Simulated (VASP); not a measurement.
# BaTe: convergence, density of states

BaTe, Fm-3m (no. 225), 2 atoms in the cell. PBEsol; PAW potentials Ba_sv, Te (PBE set). VASP 6.6.1.

Wanted: density of states by 0.5 eV bins within 8 %; centre of the states within 12 eV below the valence top within 0.03 eV.

What the run is for: density of states; Accuracy asked: standard; k mesh of the density: 6 × 6 × 6.

POSCAR:
```
BaTe
1.0
    0.0000000000      3.4100000000      3.4100000000
    3.4100000000      0.0000000000      3.4100000000
    3.4100000000      3.4100000000      0.0000000000
Ba Te
1 1
Direct
    0.0000000000      0.0000000000      0.0000000000
    0.5000000000      0.5000000000      0.5000000000
```

The series start from Plane-wave cutoff (eV): 210; k-point mesh: 9 × 9 × 9; Energy points (NEDOS): 2001; Occupations for the DOS: ISMEAR=-5; Electronic threshold (eV): 1e-6; Precision mode (PREC): Accurate. Each series keeps the choices made before it, and each single choice may use up half of a tolerance. Times cover all steps of a run.

## Plane-wave cutoff (eV)

| Plane-wave cutoff (eV) | Density of states by 0.5 eV bins, largest deviation against the largest value | Centre of the states within 12 eV below the valence top (eV) | Time (s) |
|---|---|---|---|
| 150 | 1.1 % | -3.951 | 8.3 |
| 180 | 0.12 % | -4.144 | 9.9 |
| 210 | 0.075 % | -4.275 | 8.3 |
| 240 | 0.066 % | -4.310 | 8.8 |
| 300 | 0.019 % | -4.316 | 15 |
| 380 | 0.028 % | -4.321 | 18 |
| 450 (reference) | 0 % | -4.315 | 27 |

Chosen: 240, the loosest value from which every tighter one stays within half of the tolerance.

## k-point mesh

| k-point mesh | Density of states by 0.5 eV bins, largest deviation against the largest value | Centre of the states within 12 eV below the valence top (eV) | Time (s) |
|---|---|---|---|
| 4 × 4 × 4 | 31 % | -4.123 | 6.1 |
| 5 × 5 × 5 | 14 % | -4.049 | 6.1 |
| 6 × 6 × 6 | 13 % | -4.183 | 7.3 |
| 8 × 8 × 8 | 9.6 % | -4.310 | 7.5 |
| 9 × 9 × 9 | 7.9 % | -4.310 | 8.8 |
| 11 × 11 × 11 | 3.9 % | -4.309 | 10 |
| 14 × 14 × 14 | 1.5 % | -4.386 | 14 |
| 16 × 16 × 16 (reference) | 0 % | -4.418 | 22 |

Chosen: 16 × 16 × 16; the next looser run is off by more than half of the tolerance, so convergence isn't shown beyond this value.

## Energy points (NEDOS)

| Energy points (NEDOS) | Density of states by 0.5 eV bins, largest deviation against the largest value | Centre of the states within 12 eV below the valence top (eV) | Time (s) |
|---|---|---|---|
| 301 | 8.1 % | -4.897 | 21 |
| 501 | 5.6 % | -4.559 | 19 |
| 1001 | 1.4 % | -4.476 | 18 |
| 2001 | 0.51 % | -4.418 | 22 |
| 4001 (reference) | 0 % | -4.309 | 17 |

Chosen: 4001; the next looser run is off by more than half of the tolerance, so convergence isn't shown beyond this value.

## Occupations for the DOS

| Occupations for the DOS | Density of states by 0.5 eV bins, largest deviation against the largest value | Centre of the states within 12 eV below the valence top (eV) | Time (s) |
|---|---|---|---|
| ISMEAR=-5 | 0 % | -4.309 | 17 |
| ISMEAR=-4 | 0 % | -4.309 | 17 |
| ISMEAR=0 SIGMA=0.05 | 4.1 % | -4.375 | 20 |
| ISMEAR=0 SIGMA=0.1 | 3.3 % | -4.484 | 18 |
| ISMEAR=-15 SIGMA=0.025 | 0 % | -4.309 | 18 |

Chosen: ISMEAR=-5; no other choice that stays within half of the tolerance saves 30 % of the time.

## Electronic threshold (eV)

| Electronic threshold (eV) | Density of states by 0.5 eV bins, largest deviation against the largest value | Centre of the states within 12 eV below the valence top (eV) | Time (s) |
|---|---|---|---|
| 0.001 | 0.22 % | -4.343 | 16 |
| 0.0001 | 0.054 % | -4.337 | 15 |
| 1e-5 | 0.15 % | -4.329 | 18 |
| 1e-6 (reference) | 0 % | -4.309 | 17 |

Chosen: 1e-6; the next looser run is off by more than half of the tolerance, so convergence isn't shown beyond this value.

## Precision mode (PREC)

| Precision mode (PREC) | Density of states by 0.5 eV bins, largest deviation against the largest value | Centre of the states within 12 eV below the valence top (eV) | Time (s) |
|---|---|---|---|
| Normal | 0.0045 % | -4.308 | 17 |
| Accurate (reference) | 0 % | -4.309 | 17 |

Chosen: Normal.

## All choices together

| Input | Density of states by 0.5 eV bins, largest deviation against the largest value | Centre of the states within 12 eV below the valence top (eV) | Time (s) |
|---|---|---|---|
| defaults for smearing, thresholds and mesh (naive) | 23 % | -4.259 | 5.2 |
| chosen settings | 0.036 % | -4.308 | 17 |
| reference settings throughout | 0 % | -4.318 | 74 |

The chosen settings stay within the tolerance of the reference run, but the reference itself isn't shown to be converged in: k-point mesh, Energy points (NEDOS), Electronic threshold (eV).

## The input

INCAR.step1:
```
GGA = PS
ISMEAR = 0
SIGMA = 0.03
LWAVE = F
LCHARG = T
NBANDS = 24
PREC = Normal
LASPH = T
LREAL = F
ALGO = Normal
EDIFF = 1E-6
NELM = 120
GGA_COMPAT = F
ENCUT = 240
EFERMI = MIDGAP
```

INCAR.step2:
```
GGA = PS
ISMEAR = -5
LWAVE = F
LCHARG = F
NBANDS = 24
PREC = Normal
LASPH = T
LREAL = F
ALGO = Normal
EDIFF = 1E-6
NELM = 120
GGA_COMPAT = F
ENCUT = 240
EFERMI = MIDGAP
NEDOS = 4001
LORBIT = 11
EMIN = -13.7104
EMAX = 11.2896
ICHARG = 11
```

KPOINTS.step1:
```
k-points
0
Gamma
  6 6 6
```

KPOINTS.step2:
```
Automatic mesh
0
Gamma
  16 16 16
  0 0 0
```

Commands (each step's output is kept before the next begins):
```
cat potpaw_PBE.64/Ba_sv/POTCAR potpaw_PBE.64/Te/POTCAR > POTCAR
cp INCAR.step1 INCAR
cp KPOINTS.step1 KPOINTS
mpirun -np 1 vasp_std > vasp.out
cp INCAR.step2 INCAR
cp KPOINTS.step2 KPOINTS
mpirun -np 1 vasp_std > vasp.out
```

Limits: The window of 12 eV cuts through a band, so the centre of the states depends on that edge.

The chosen input took VASP 6.6.1 17 s on 1 core (Intel Xeon 6975P-C (Granite Rapids)), a shared host.

## An input that fails: tetrahedra on too few k points

VASP's message: IBZKPT: tetrahedron method fails for NKPT<4. NKPT = 1.

k mesh: 9 × 9 × 9 becomes 1 × 1 × 1.

Changes against the starting input:
```
(step 2)
- NELM = 120
+ NELM = 61
```
